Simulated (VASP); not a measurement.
# Tl8Hg7 (a cell with a defect) in VASP: single point with PBE

Aim: the single point of Tl8Hg7 (a cell with a defect) with PBE.

Program: VASP 6.6.1. These are calculated values, not measurements. Logs are shortened: lines on timing, memory, paths and dates and some standing lists are left out, and cuts for length are marked.

## (1) The structure

The cell holds a defect, 15 atoms: a = 7.432 Å, b = 7.432 Å, c = 7.432 Å, α = 90.00°, β = 90.00°, γ = 90.00°.

## (2) Single point, PBE

INCAR reads:

```
SYSTEM = Tl8Hg7
  PREC = Accurate
  ENCUT = 520
  EDIFF = 1E-6
  ISMEAR = -1
  SIGMA = 0.05
  LREAL = Auto
  LASPH = .TRUE.
  NELM = 100
  ALGO = Fast
  ISIF = 2
  LWAVE = .FALSE.
  LCHARG = .FALSE.
  GGA = PE
  NBANDS = 107
```

KPOINTS reads:

```
regular mesh
0
G
  2 2 2
  0 0 0
```

POSCAR reads:

```
Tl8Hg7
1.0
    7.4322060000      0.0000000000      0.0000000000
    0.0000000000      7.4322060000      0.0000000000
    0.0000000000      0.0000000000      7.4322060000
Tl Hg
8 7
Direct
    0.2412185561      0.2406841253      0.2606656758
    0.2428628862      0.2421943095      0.7432750115
    0.2428686718      0.7579118501      0.2586086823
    0.2417131603      0.7593890697      0.7419495638
    0.7583074258      0.2426922774      0.2584995626
    0.7600530717      0.2407477672      0.7415003029
    0.7591898018      0.7586853755      0.2598154572
    0.7578955696      0.7572423316      0.7439430500
    0.0003998813     -0.0000501870      0.0010851422
    0.0006073567     -0.4994344882      0.5010973862
    0.0009032312      0.4998998951      0.0009183007
    0.5005978037      0.0004183146      0.0010922733
    0.5010286313     -0.0001069669      0.5008938127
    0.5000072657      0.4993533548      0.0010517739
    0.5003533271      0.4999370308      0.5010027978
```

Potentials or basis: VASP PAW PBE potentials, release 64 (Tl_d, Hg).

Launch:

```bash
> cat potpaw_PBE.64/Tl_d/POTCAR potpaw_PBE.64/Hg/POTCAR > POTCAR
> mpirun -np 1 vasp_std > vasp.out
```

OUTCAR:

```text
SYSTEM = Tl8Hg7
   PREC = Accurate
   ENCUT = 520
   EDIFF = 1E-6
   ISMEAR = -1
   LREAL = Auto
   LASPH = .TRUE.
   NELM = 100
   ISIF = 2
   GGA = PE

 ion  position               nearest neighbor table
   1  0.241  0.241  0.261-  13 3.18  10 3.18   9 3.18  15 3.26  12 3.26  11 3.26  14 3.33   2 3.59
                             3 3.59   5 3.59   5 3.84   3 3.84   2 3.85
   2  0.243  0.242  0.743-   9 3.19  10 3.19  13 3.19  11 3.25  12 3.25  15 3.25  14 3.31   1 3.59
                             4 3.59   6 3.59   6 3.84   4 3.84   1 3.85
   3  0.243  0.758  0.259-   9 3.19  10 3.19  13 3.19  11 3.25  12 3.25  15 3.25  14 3.32   1 3.59
                             4 3.59   7 3.59   7 3.84   4 3.84   1 3.84
   4  0.242  0.759  0.742-  10 3.18  13 3.18   9 3.18  15 3.26  12 3.26  11 3.26  14 3.34   2 3.59
                             3 3.59   8 3.60   8 3.84   3 3.84   2 3.84
   5  0.758  0.243  0.258-   9 3.19  13 3.19  10 3.19  11 3.25  12 3.25  15 3.25  14 3.31   1 3.59
                             6 3.59   7 3.60   7 3.83   6 3.84   1 3.84
   6  0.760  0.241  0.742-  13 3.18   9 3.18  10 3.18  15 3.26  12 3.26  11 3.26  14 3.34   2 3.59
                             5 3.59   8 3.59   8 3.84   5 3.84   2 3.84
   7  0.759  0.759  0.260-  13 3.18  10 3.18   9 3.18  15 3.26  12 3.26  11 3.26  14 3.34   3 3.59
                             5 3.60   8 3.60   8 3.83   5 3.83   3 3.84
   8  0.758  0.757  0.744-  10 3.19   9 3.19  13 3.19  11 3.25  12 3.25  15 3.25  14 3.32   6 3.59
                             4 3.60   7 3.60   7 3.83   4 3.84   6 3.84
   9  0.000  1.000  0.001-   6 3.18   4 3.18   1 3.18   7 3.18   3 3.19   5 3.19   8 3.19   2 3.19
                            12 3.71  11 3.72  11 3.72  12 3.72
  10  0.001  0.501  0.501-   7 3.18   4 3.18   6 3.18   1 3.18   3 3.19   8 3.19   5 3.19   2 3.19
                            15 3.71  11 3.71  11 3.72  15 3.72
  11  0.001  0.500  0.001-   8 3.25   2 3.25   5 3.25   3 3.25   4 3.26   1 3.26   7 3.26   6 3.26
                            14 3.71  10 3.71   9 3.72   9 3.72  10 3.72  14 3.72
  12  0.501  0.000  0.001-   2 3.25   5 3.25   8 3.25   3 3.25   7 3.26   4 3.26   1 3.26   6 3.26
                            14 3.71  13 3.71   9 3.71   9 3.72  13 3.72  14 3.72
  13  0.501  1.000  0.501-   7 3.18   6 3.18   1 3.18   4 3.18   5 3.19   3 3.19   8 3.19   2 3.19
                            12 3.71  15 3.72  15 3.72  12 3.72
  14  0.500  0.499  0.001-   2 3.31   5 3.31   8 3.32   3 3.32   1 3.33   7 3.34   4 3.34   6 3.34
                            12 3.71  11 3.71  15 3.72  15 3.72  11 3.72  12 3.72
  15  0.500  0.500  0.501-   2 3.25   5 3.25   8 3.25   3 3.25   7 3.26   1 3.26   4 3.26   6 3.26
                            10 3.71  14 3.72  13 3.72  13 3.72  14 3.72  10 3.72

  LATTYP: Found a simple cubic cell.
 ALAT       =     7.4322060000

  Lattice vectors:

 A1 = (   7.4322060000,   0.0000000000,   0.0000000000)
 A2 = (   0.0000000000,   7.4322060000,   0.0000000000)
 A3 = (   0.0000000000,   0.0000000000,   7.4322060000)
[... 161 lines left out ...]
   GGA     = PE    functional components
   LHFCALC =     F    Hartree Fock is set to
   AEXX    =    0.0000 exact exchange contribution
   IVDW    =     0    specifies the selected vdW correction
   LEPSILON=     F    determine dielectric tensor
   LRPA    =     F    only Hartree local field effects (RPA)
 non-spin polarized calculation
 RMM-DIIS sequential band-by-band and
  energy-cutoff  :      520.00
  volume of cell :      410.54
 maximum number of plane-waves:     11152
 NGX is ok and might be reduce to    56
   NGX = 27   NGY = 27   NGZ = 27

 number of electron     188.0000065 magnetization

 Free energy of the ion-electron system (eV)
  ---------------------------------------------------
  ext. energy  EPLUGINS =         0.00000000
  ---------------------------------------------------
  free energy    TOTEN  =       -18.86307519 eV

  energy without entropy =      -18.79878607  energy(sigma->0) =      -18.83093063

 E-fermi :   4.7746     XC(G=0): -10.2219

 val. band max:        4.6698092919   @ k =   0.0000   0.0000   0.0000
 cond. band min:       4.7982931299   @ k =   0.5000   0.0000   0.5000
 fundamental gap:      0.1284838380
 Fermi energy:         4.7745784724

 k-point     1 :       0.0000    0.0000    0.0000
  band No.  band energies     occupation
      1      -7.0541      2.00000
      2      -7.0540      2.00000
      3      -7.0133      2.00000
      4      -7.0133      2.00000
      5      -6.9763      2.00000
      6      -6.9691      2.00000
[... 861 lines left out ...]
    105       6.3068      0.00000
    106       6.3115      0.00000
 [bands above 106 left out]

------------------------ aborting loop because EDIFF is reached ----------------------------------------

  FORCE on cell =-STRESS in cart. coord.  units (eV):
  Direction    XX          YY          ZZ          XY          YZ          ZX
  --------------------------------------------------------------------------------------
  -------------------------------------------------------------------------------------
  Total        8.3825721      8.3913911      8.3716635      0.0050665     -0.0012435     -0.0045411
  in kB       32.7140764     32.7484939     32.6715042      0.0197728     -0.0048529     -0.0177223
  external PRESSURE =      32.7113581 kB  Pullay stress =       0.0000000 kB

 VOLUME and BASIS-vectors are now :
 -----------------------------------------------------------------------------
  energy-cutoff  :      520.00
  volume of cell :      410.54
      direct lattice vectors                 reciprocal lattice vectors
     7.432206000  0.000000000  0.000000000     0.134549554  0.000000000  0.000000000
     0.000000000  7.432206000  0.000000000     0.000000000  0.134549554  0.000000000
     0.000000000  0.000000000  7.432206000     0.000000000  0.000000000  0.134549554

 POSITION                                       TOTAL-FORCE (eV/Angst)
 -----------------------------------------------------------------------------------
      1.79279      1.78881      1.93732        -0.006576     -0.004000     -0.001163
      1.80501      1.80004      5.52417        -0.000689     -0.000355     -0.001954
      1.80505      5.63296      1.92203        -0.002546     -0.000751     -0.001304
      1.79646      5.64394      5.51432        -0.006362      0.004117     -0.006622
      5.63590      1.80374      1.92122         0.000342     -0.003665     -0.000430
      5.64887      1.78929      5.51098         0.000768     -0.003565     -0.005628
      5.64246      5.63871      1.93100         0.006568      0.005834      0.003388
      5.63284      5.62798      5.52914        -0.000649      0.000911     -0.002800
      0.00297      7.43183      0.00807         0.001699      0.000233      0.003626
      0.00451      3.72031      3.72426         0.000453      0.000868      0.000471
      0.00671      3.71536      0.00682         0.002612     -0.000140      0.002680
      3.72055      0.00311      0.00812         0.000531      0.001175      0.001568
      3.72375      7.43141      3.72275         0.002427      0.001008      0.002365
      3.71616      3.71130      0.00782        -0.000424     -0.001131      0.001680
      3.71873      3.71563      3.72356         0.001846     -0.000539      0.004124
 -----------------------------------------------------------------------------------
    total drift:                                0.010185     -0.003959      0.023738

  FREE ENERGIE OF THE ION-ELECTRON SYSTEM (eV)
  ---------------------------------------------------
  free  energy   TOTEN  =       -18.8630751850 eV

  energy  without entropy=      -18.7987860733  energy(sigma->0) =      -18.83093063
```

OSZICAR:

```text
N       E                     dE             d eps       ncg     rms          rms(c)
DAV:   1     0.140892494344E+04    0.14089E+04   -0.98253E+04  1712   0.168E+03
DAV:   2     0.466009560758E+02   -0.13623E+04   -0.13266E+04  1768   0.418E+02
DAV:   3    -0.185272339142E+02   -0.65128E+02   -0.63690E+02  1874   0.827E+01
DAV:   4    -0.194991622657E+02   -0.97193E+00   -0.96749E+00  1799   0.758E+00
DAV:   5    -0.195094031520E+02   -0.10241E-01   -0.10239E-01  1874   0.882E-01    0.107E+01
RMM:   6    -0.189042787798E+02    0.60512E+00   -0.17937E+00  1719   0.429E+00    0.792E+00
RMM:   7    -0.188668851288E+02    0.37394E-01   -0.40442E-01  1784   0.154E+00    0.376E+00
RMM:   8    -0.188634253122E+02    0.34598E-02   -0.60206E-02  1771   0.964E-01    0.538E-01
RMM:   9    -0.188632111697E+02    0.21414E-03   -0.12825E-02  1793   0.351E-01    0.144E-01
RMM:  10    -0.188630579602E+02    0.15321E-03   -0.19153E-03  1785   0.164E-01    0.538E-02
RMM:  11    -0.188630678075E+02   -0.98473E-05   -0.24510E-04  1812   0.363E-02    0.238E-02
RMM:  12    -0.188630756056E+02   -0.77981E-05   -0.54831E-05  1804   0.253E-02    0.611E-03
RMM:  13    -0.188630751850E+02    0.42058E-06   -0.94525E-06  1514   0.973E-03
   1 F= -.18863075E+02 E0= -.18830931E+02  d E =-.642891E-01
```

It took 6.6 min on 1 thread of Intel Xeon Platinum 8488C (Sapphire Rapids), shared host; peak memory 0.53 GiB.

Results:

```
Free energy            : -18.8631 eV
Pressure               : 3.3 GPa
Largest force          : 0.010 eV/Å
Band gap on the k mesh : none (metal or under the smearing width)
```

Forces on the atoms (eV/Å):
```
Tl  -0.007 -0.004 -0.001
Tl  -0.001  0.000 -0.002
Tl  -0.003 -0.001 -0.001
Tl  -0.006  0.004 -0.007
Tl   0.000 -0.004  0.000
Tl   0.001 -0.004 -0.006
Tl   0.007  0.006  0.003
Tl  -0.001  0.001 -0.003
Hg   0.002  0.000  0.004
Hg   0.000  0.001  0.000
Hg   0.003  0.000  0.003
Hg   0.001  0.001  0.002
Hg   0.002  0.001  0.002
Hg   0.000 -0.001  0.002
Hg   0.002 -0.001  0.004
```

Caveat: the k mesh is coarse (spacing up to 0.42 Å⁻¹), so the values aren't converged. The run has no spin-orbit coupling, so splittings on Hg, Tl are missing.
